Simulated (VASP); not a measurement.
# Nb3Sb: structure and properties in VASP, part 2 of 6

Wanted: the relaxed cell of Nb3Sb and its properties. The start is a cell from a database of measured crystal structures.

VASP 6.6.1, plane waves and PAW; the level of theory is named at each step.

Still holding for the runs below: The k-mesh is coarse for a metal.

So far. Step 3 (Relaxing cell and atoms (PBEsol + D3(BJ))): It ends with forces that vanish by symmetry and a pressure of -0.06 GPa. The volume lies -5.4 % from that of the database's start, which holds the thermal and zero-point expansion of its experiment. The relaxed cell has a = 5.168 Å (conventional setting).

**4. Second relaxation**

Level of this step: PBEsol with D3(BJ); plane waves and PAW (Nb_sv, Sb) (VASP).

A relaxation keeps the plane waves of the cell it began with, so it is repeated from the new cell, on a basis made for it. The mesh changes with the cell too.

File INCAR:

```
SYSTEM = Nb3Sb
PREC = Accurate
ENCUT = 400
EDIFF = 1E-06
NELM = 100
ISMEAR = 1
SIGMA = 0.2
LREAL = .FALSE.
ALGO = Normal
GGA = PS
IVDW = 12
NBANDS = 54
LASPH = .TRUE.
LORBIT = 11
LWAVE = .FALSE.
LCHARG = .FALSE.
KPAR = 4
IBRION = 2
NSW = 60
ISIF = 3
EDIFFG = -0.01
```

File POSCAR:

```
Nb3Sb
1.0
    5.1682402052      0.0000000000      0.0000000000
    0.0000000000      5.1682402052      0.0000000000
    0.0000000000      0.0000000000      5.1682402052
Nb Sb
6 2
Direct
    0.2500000000      0.0000000000      0.5000000000
    0.5000000000      0.7500000000      0.0000000000
    0.7500000000      0.0000000000      0.5000000000
    0.5000000000      0.2500000000      0.0000000000
    0.0000000000      0.5000000000      0.7500000000
    0.0000000000      0.5000000000      0.2500000000
    0.0000000000      0.0000000000      0.0000000000
    0.5000000000      0.5000000000      0.5000000000
```

File KPOINTS:

```
Automatic mesh
0
Gamma
5 5 5
0 0 0
```

PAW data sets: Nb_sv and Sb (PBE family, release 64).

Run with:

```
$ mpirun -np 4 vasp_std
```

Output:

```text
[... set-up lines as in an earlier step ...]
 entering main loop
       N       E                     dE             d eps       ncg     rms          rms(c)
DAV:   1     0.964189539428E+03    0.96419E+03   -0.40698E+04  1088   0.137E+03
DAV:   2     0.871641188195E+01   -0.95547E+03   -0.93380E+03  1324   0.566E+02
DAV:   3    -0.735624174695E+02   -0.82279E+02   -0.80492E+02  1784   0.120E+02
DAV:   4    -0.796518033229E+02   -0.60894E+01   -0.60485E+01  1840   0.311E+01
DAV:   5    -0.800778372771E+02   -0.42603E+00   -0.42519E+00  1784   0.776E+00    0.211E+01
DAV:   6    -0.777091613400E+02    0.23687E+01   -0.52248E+00  1496   0.129E+01    0.807E+00
DAV:   7    -0.773570958633E+02    0.35207E+00   -0.18245E+00  1712   0.663E+00    0.249E+00
DAV:   8    -0.773482082224E+02    0.88876E-02   -0.22113E-01  1544   0.201E+00    0.797E-01
DAV:   9    -0.773481821908E+02    0.26032E-04   -0.31606E-02  1552   0.965E-01    0.437E-01
DAV:  10    -0.773483337306E+02   -0.15154E-03   -0.71245E-03  1528   0.503E-01    0.321E-02
DAV:  11    -0.773483528372E+02   -0.19107E-04   -0.48390E-04  1752   0.139E-01    0.325E-02
DAV:  12    -0.773483468687E+02    0.59685E-05   -0.39617E-05  1746   0.279E-02    0.624E-03
DAV:  13    -0.773483463957E+02    0.47304E-06   -0.34009E-06  1080   0.985E-03
   1 F= -.83661181E+02 E0= -.83664398E+02  d E =-.836612E+02
 curvature:   0.00 expect dE= 0.000E+00 dE for cont linesearch  0.000E+00
 trial: gam= 0.00000 g(F)=  0.172E-48 g(S)=  0.183E-02 ort = 0.000E+00 (trialstep = 0.100E+01)
 search vector abs. value=  0.183E-02
 bond charge predicted
       N       E                     dE             d eps       ncg     rms          rms(c)
DAV:   1    -0.774050705670E+02   -0.56724E-01   -0.82770E-01  1238   0.697E+00    0.117E+00
DAV:   2    -0.773890602083E+02    0.16010E-01   -0.84934E-02  1544   0.190E+00    0.539E-01
DAV:   3    -0.773832828786E+02    0.57773E-02   -0.29103E-02  1700   0.946E-01    0.245E-01
DAV:   4    -0.773836405273E+02   -0.35765E-03   -0.45684E-03  1544   0.266E-01    0.778E-02
DAV:   5    -0.773838147889E+02   -0.17426E-03   -0.13192E-03  1840   0.164E-01    0.908E-02
DAV:   6    -0.773839463903E+02   -0.13160E-03   -0.41848E-04  1840   0.696E-02    0.256E-02
DAV:   7    -0.773839478108E+02   -0.14205E-05   -0.36822E-05  1554   0.263E-02    0.721E-03
DAV:   8    -0.773839471403E+02    0.67052E-06   -0.85962E-06  1496   0.121E-02
   2 F= -.83660146E+02 E0= -.83663438E+02  d E =0.103547E-02
 trial-energy change:    0.001035  1 .order    0.001061   -0.001829    0.003951
 step:   0.3222(harm=  0.3165)  dis= 0.00000  next Energy=   -83.661477 (dE=-0.296E-03)
 bond charge predicted
       N       E                     dE             d eps       ncg     rms          rms(c)
DAV:   1    -0.773702383883E+02    0.13709E-01   -0.37976E-01  1208   0.472E+00    0.802E-01
DAV:   2    -0.773627424996E+02    0.74959E-02   -0.38673E-02  1538   0.129E+00    0.363E-01
DAV:   3    -0.773600902848E+02    0.26522E-02   -0.13290E-02  1712   0.639E-01    0.169E-01
DAV:   4    -0.773602883242E+02   -0.19804E-03   -0.20872E-03  1552   0.181E-01    0.536E-02
DAV:   5    -0.773603882077E+02   -0.99884E-04   -0.59002E-04  1840   0.110E-01    0.607E-02
DAV:   6    -0.773604812498E+02   -0.93042E-04   -0.19501E-04  1880   0.477E-02    0.173E-02
DAV:   7    -0.773604884653E+02   -0.72154E-05   -0.16327E-05  1480   0.178E-02    0.474E-03
DAV:   8    -0.773604882280E+02    0.23726E-06   -0.23575E-06   944   0.827E-03
   3 F= -.83661483E+02 E0= -.83664725E+02  d E =-.301852E-03
 curvature:  -0.16 expect dE=-0.182E-06 dE for cont linesearch -0.182E-06
 trial: gam=-0.02442 g(F)=  0.859E-48 g(S)=  0.115E-05 ort = 0.458E-04 (trialstep = 0.864E+00)
 search vector abs. value=  0.820E-09
 reached required accuracy - stopping structural energy minimisation
```

The job ended after 21 s (4 MPI ranks of Intel Xeon 6975P-C (Granite Rapids), shared host; peak memory 0.9 GiB).

Parts of OUTCAR (step 4):

```text
  LATTYP: Found a simple cubic cell.
 ALAT       =     5.1682402052

 Found     10 irreducible k-points:

   ENCUT  =  400.0 eV  29.40 Ry    5.42 a.u.   8.43  8.43  8.43*2*pi/ulx,y,z

   NELECT =      88.0000    total number of electrons

 Edisp (eV)   -6.27620

 E-fermi :  12.5757

 k-point     1 :       0.0000    0.0000    0.0000
  band No.  band energies     occupation
    ...
     40      11.6437      2.00000
     41      11.6437      2.00000
     42      11.6437      2.00000
     43      12.3303      2.07091
     44      12.3303      2.07091
     45      13.8222     -0.00000
     46      14.9531     -0.00000
     47      14.9531     -0.00000
     48      14.9531     -0.00000
     49      16.0174     -0.00000
    ...

 k-point     2 :       0.2000    0.0000    0.0000
  band No.  band energies     occupation
    ...
     40      11.6134      2.00000
     41      11.6343      2.00000
     42      11.6343      2.00000
     43      12.3729      2.05308
     44      12.3852      2.03889
     45      14.2675     -0.00000
     46      14.5285     -0.00000
     47      14.7605     -0.00000
     48      14.7605     -0.00000
     49      15.5617     -0.00000
    ...

 Edisp (eV)   -6.30099

  Total       0.00796     0.00796     0.00796     0.00000    -0.00000    -0.00000
  in kB       0.09225     0.09225     0.09225     0.00000    -0.00000    -0.00000
  external pressure =        0.09 kB  Pullay stress =        0.00 kB

  energy-cutoff  :      400.00
  volume of cell :      138.30
      direct lattice vectors                 reciprocal lattice vectors
     5.171433323 -0.000000000  0.000000000     0.193369988  0.000000000 -0.000000000
    -0.000000000  5.171433323  0.000000000     0.000000000  0.193369988 -0.000000000
     0.000000000  0.000000000  5.171433323    -0.000000000 -0.000000000  0.193369988

 POSITION                                       TOTAL-FORCE (eV/Angst)
 -----------------------------------------------------------------------------------
      1.29286     -0.00000      2.58572        -0.000000      0.000000      0.000000
      2.58572      3.87857      0.00000         0.000000      0.000000     -0.000000
      3.87857     -0.00000      2.58572         0.000000      0.000000     -0.000000
      2.58572      1.29286      0.00000        -0.000000     -0.000000      0.000000
      0.00000      2.58572      3.87857        -0.000000     -0.000000      0.000000
     -0.00000      2.58572      1.29286        -0.000000      0.000000     -0.000000
      0.00000      0.00000      0.00000        -0.000000     -0.000000     -0.000000
      2.58572      2.58572      2.58572        -0.000000     -0.000000     -0.000000
 -----------------------------------------------------------------------------------
    total drift:                                0.000000      0.000000     -0.000000

  FREE ENERGIE OF THE ION-ELECTRON SYSTEM (eV)
  ---------------------------------------------------
  free  energy   TOTEN  =       -83.6614828805 eV

  energy  without entropy=      -83.6712093155  energy(sigma->0) =      -83.66472503

 total charge
# of ion       s       p       d       tot
------------------------------------------
    1        2.183   6.011   2.632  10.827
    2        2.183   6.011   2.632  10.827
    3        2.183   6.011   2.632  10.827
    4        2.183   6.011   2.632  10.827
    5        2.183   6.011   2.632  10.827
    6        2.183   6.011   2.632  10.827
    7        1.060   1.421   0.118   2.599
    8        1.060   1.421   0.118   2.599
--------------------------------------------------
tot         15.221  38.907  16.031  70.159

[... 5 parts as in an earlier step ...]

[... 7 further parts left out ...]
```

Little changed from the start: no atom moved by 0.005 Å and no cell edge by 0.1 %.

This step gave:

```
free energy (TOTEN)             : -83.6615 eV
energy at zero smearing         : -83.6647 eV
Fermi energy                    : 12.58 eV
pressure                        : 0.009225 GPa
SCF cycles over all ionic steps : 29
```

It ends with forces that vanish by symmetry and a pressure of 0.01 GPa.

**5. Density, ELF and potential (PBEsol + D3(BJ))**

A single point on the relaxed cell gives a clean self-consistent state, with density, ELF and potential written out.

Changes to INCAR since step 4:

```diff
@@ -15,7 +15,5 @@
 LWAVE = .FALSE.
-LCHARG = .FALSE.
-KPAR = 4
-IBRION = 2
-NSW = 60
-ISIF = 3
-EDIFFG = -0.01
+LCHARG = .TRUE.
+ISIF = 2
+LELF = .TRUE.
+LVHAR = .TRUE.
```

Changes to POSCAR since step 4:

```diff
@@ -2,5 +2,5 @@
 1.0
-    5.1682402052      0.0000000000      0.0000000000
-    0.0000000000      5.1682402052      0.0000000000
-    0.0000000000      0.0000000000      5.1682402052
+    5.1714333228      0.0000000000      0.0000000000
+    0.0000000000      5.1714333228      0.0000000000
+    0.0000000000      0.0000000000      5.1714333228
 Nb Sb
```

KPOINTS is that of step 4.

Run with:

```
$ mpirun -np 4 vasp_std
```

Output:

```text
[banner, memory and clock lines left out]
running    4 mpi-ranks, on    1 nodes
 distrk:  each k-point on    4 cores,    1 groups
 distr:  one band on    1 cores,    4 groups

 POSCAR found type information on POSCAR NbSb
 POSCAR found :  2 types and       8 ions
 [... a notice as in an earlier step ...]

 LDA part: xc-table for (Slater+PW92), standard interpolation
|                                                                             |
|           W    W    AA    RRRRR   N    N  II  N    N   GGGG   !!!           |
|           W    W   A  A   R    R  NN   N  II  NN   N  G    G  !!!           |
|           W    W  A    A  R    R  N N  N  II  N N  N  G       !!!           |
|           W WW W  AAAAAA  RRRRR   N  N N  II  N  N N  G  GGG   !            |
|           WW  WW  A    A  R   R   N   NN  II  N   NN  G    G                |
|           W    W  A    A  R    R  N    N  II  N    N   GGGG   !!!           |
|                                                                             |
|     The number of bands has been changed from the values supplied in        |
|     The orbitals not found in the WAVECAR file will be initialized with     |
|     random numbers, which is usually adequate. For correlated               |
|     calculations, however, you should redo the groundstate calculation.     |
|     I found NBANDS = 54. Now, NBANDS = 56.                                  |
|                                                                             |

 POSCAR, INCAR and KPOINTS ok, starting setup
 FFT: planning ... GRIDC
 FFT: planning ... GRID_SOFT
 FFT: planning ... GRID
 WAVECAR not read
 entering main loop
       N       E                     dE             d eps       ncg     rms          rms(c)
DAV:   1     0.949098239254E+03    0.94910E+03   -0.40389E+04  1120   0.132E+03
DAV:   2     0.362991380869E+01   -0.94547E+03   -0.92034E+03  1400   0.549E+02
DAV:   3    -0.740138516916E+02   -0.77644E+02   -0.76014E+02  1848   0.114E+02
DAV:   4    -0.797467569188E+02   -0.57329E+01   -0.56989E+01  1928   0.293E+01
DAV:   5    -0.801095659465E+02   -0.36281E+00   -0.36227E+00  1800   0.706E+00    0.210E+01
DAV:   6    -0.777271477029E+02    0.23824E+01   -0.51446E+00  1576   0.124E+01    0.804E+00
DAV:   7    -0.773726340590E+02    0.35451E+00   -0.18063E+00  1824   0.640E+00    0.248E+00
DAV:   8    -0.773618148247E+02    0.10819E-01   -0.20446E-01  1584   0.193E+00    0.772E-01
DAV:   9    -0.773618042749E+02    0.10550E-04   -0.29346E-02  1640   0.905E-01    0.430E-01
DAV:  10    -0.773620291605E+02   -0.22489E-03   -0.66706E-03  1608   0.467E-01    0.377E-02
DAV:  11    -0.773620497097E+02   -0.20549E-04   -0.42989E-04  1792   0.132E-01    0.335E-02
DAV:  12    -0.773620423067E+02    0.74031E-05   -0.35220E-05  1872   0.256E-02    0.431E-03
DAV:  13    -0.773620427295E+02   -0.42283E-06   -0.24568E-06  1144   0.766E-03
   1 F= -.83663037E+02 E0= -.83666276E+02  d E =0.971553E-02
```

Wall time 8.4 s (4 MPI ranks); peak memory 0.58 GiB; 31 s of CPU time.

OUTCAR, selected parts (step 5):

```text
   k-points           NKPTS =     10   k-points in BZ     NKDIM =     10   number of bands    NBANDS=     56

   NELECT =      88.0000    total number of electrons

 E-fermi :  12.5759

 k-point     1 :       0.0000    0.0000    0.0000
  band No.  band energies     occupation
    ...
     40      11.6438      2.00000
     41      11.6438      2.00000
     42      11.6438      2.00000
     43      12.3305      2.07091
     44      12.3305      2.07091
     45      13.8220     -0.00000
     46      14.9533     -0.00000
     47      14.9534     -0.00000
     48      14.9534     -0.00000
     49      16.0176     -0.00000
    ...

 Edisp (eV)   -6.30099

  Total      -0.00839    -0.00839    -0.00839     0.00000    -0.00000     0.00000
  in kB      -0.09717    -0.09717    -0.09717     0.00000    -0.00000     0.00000
  external pressure =       -0.10 kB  Pullay stress =        0.00 kB

 POSITION                                       TOTAL-FORCE (eV/Angst)
 -----------------------------------------------------------------------------------
      1.29286      0.00000      2.58572        -0.000000     -0.000000     -0.000000
      2.58572      3.87857      0.00000         0.000000     -0.000000      0.000000
      3.87857      0.00000      2.58572         0.000000      0.000000      0.000000
      2.58572      1.29286      0.00000        -0.000000      0.000000      0.000000
      0.00000      2.58572      3.87857        -0.000000     -0.000000      0.000000
      0.00000      2.58572      1.29286         0.000000      0.000000     -0.000000
      0.00000      0.00000      0.00000         0.000000     -0.000000     -0.000000
      2.58572      2.58572      2.58572         0.000000     -0.000000     -0.000000
 -----------------------------------------------------------------------------------
    total drift:                                0.000000      0.000000     -0.000000

  FREE ENERGIE OF THE ION-ELECTRON SYSTEM (eV)
  ---------------------------------------------------
  free  energy   TOTEN  =       -83.6630373821 eV

  energy  without entropy=      -83.6727529094  energy(sigma->0) =      -83.66627589

[... 5 parts as in an earlier step ...]

[... 11 further parts left out ...]
```

Numbers from this step:

```
SCF cycles              : 13
bands                   : 56
free energy (TOTEN)     : -83.6630 eV
energy at zero smearing : -83.6663 eV
pressure                : -0.009717 GPa
```

Valence electrons inside each PAW sphere by angular momentum. Sphere charges, by row:

```csv
atom,s (e),p (e),d (e),tot (e)
Nb1,2.184,6.011,2.632,10.83
Nb2,2.184,6.011,2.632,10.83
Nb3,2.184,6.011,2.632,10.83
Nb4,2.184,6.011,2.632,10.83
Nb5,2.184,6.011,2.632,10.83
Nb6,2.184,6.011,2.632,10.83
Sb7,1.06,1.421,0.118,2.599
Sb8,1.06,1.421,0.118,2.599
```

Valence density in the ac plane at fractional y = 0.000, with atoms of Nb and Sb within 0.2 Å of it. It is the smooth field of the valence electrons, not physical close to the nuclei.

Ten even steps from '0' (-0.3 e/Å³) to '9' (6.7 e/Å³), each cell a mean:
```
00000000000000
00000000000000
00000000000000
00000000000000
00122100012210
01465210146521
12698411269841
12587311258731
01243100124310
00111000011100
00000000000000
00000000000000
00000000000000
00000001000000
```
Columns run along a (5.2 Å), rows up along c (5.2 Å). Atoms in or near the plane, at fractional coordinates: Nb at (0.25, 0.50), Nb at (0.75, 0.50), Sb at (0.00, 0.00).

Electrostatic potential energy in the ac plane at fractional y = 0.000, with atoms of Nb and Sb within 0.2 Å of it. With pseudopotentials it is smooth inside the atoms' cores, unlike the true potential.

Ten even steps from '0' (-84 eV) to '9' (1 eV), each cell a mean:
```
01599999999830
24899999999963
78999999999998
99999999999999
99756899975689
97322589732258
95201379520137
96211489621148
98544699854469
99888999988899
99999999999999
56899999999985
02699999999841
00599999999720
```
Columns run along a (5.2 Å; values clipped at the 3rd and 97th percentile), rows up along c (5.2 Å). Atoms in or near the plane, at fractional coordinates: Nb at (0.25, 0.50), Nb at (0.75, 0.50), Sb at (0.00, 0.00).

ELF in the ac plane at fractional y = 0.000, with atoms of Nb and Sb within 0.2 Å of it. It is the smooth field of the valence electrons, not physical close to the nuclei.

Ten even steps from '0' (0.18) to '9' (0.73), each cell a mean:
```
58984222236997
99975333346899
98533455543469
62000256310014
20254123135411
13899622379962
26888842688884
25899732589983
11587312158730
40011135211102
86212466531147
99865444445789
79984222236998
47984222226995
```
Columns run along a (5.2 Å), rows up along c (5.2 Å). Atoms in or near the plane, at fractional coordinates: Nb at (0.25, 0.50), Nb at (0.75, 0.50), Sb at (0.00, 0.00).

In this run the pressure is -0.01 GPa, small enough to go on.

(Continued in part 3 of 6.)

[Lines on the potential files, build, host, timing and source positions are cut from VASP's logs without a mark.]

[Logs are printed without paths, hosts, clocks, repeated set-up lines and the standing remarks that a program may print on its own settings, such as how far it seeks lower states.]

[Hosts, paths, dates, database ids (printed as entryN), source tags and the programs' standing remarks are cut or masked in the printed files.]

[A measured line is paired with the nearest computed mode of its activity, which favours agreement.]

[In band tables of VASP the shares of atoms and orbitals are scaled to a sum of 1 inside the atoms' spheres.]
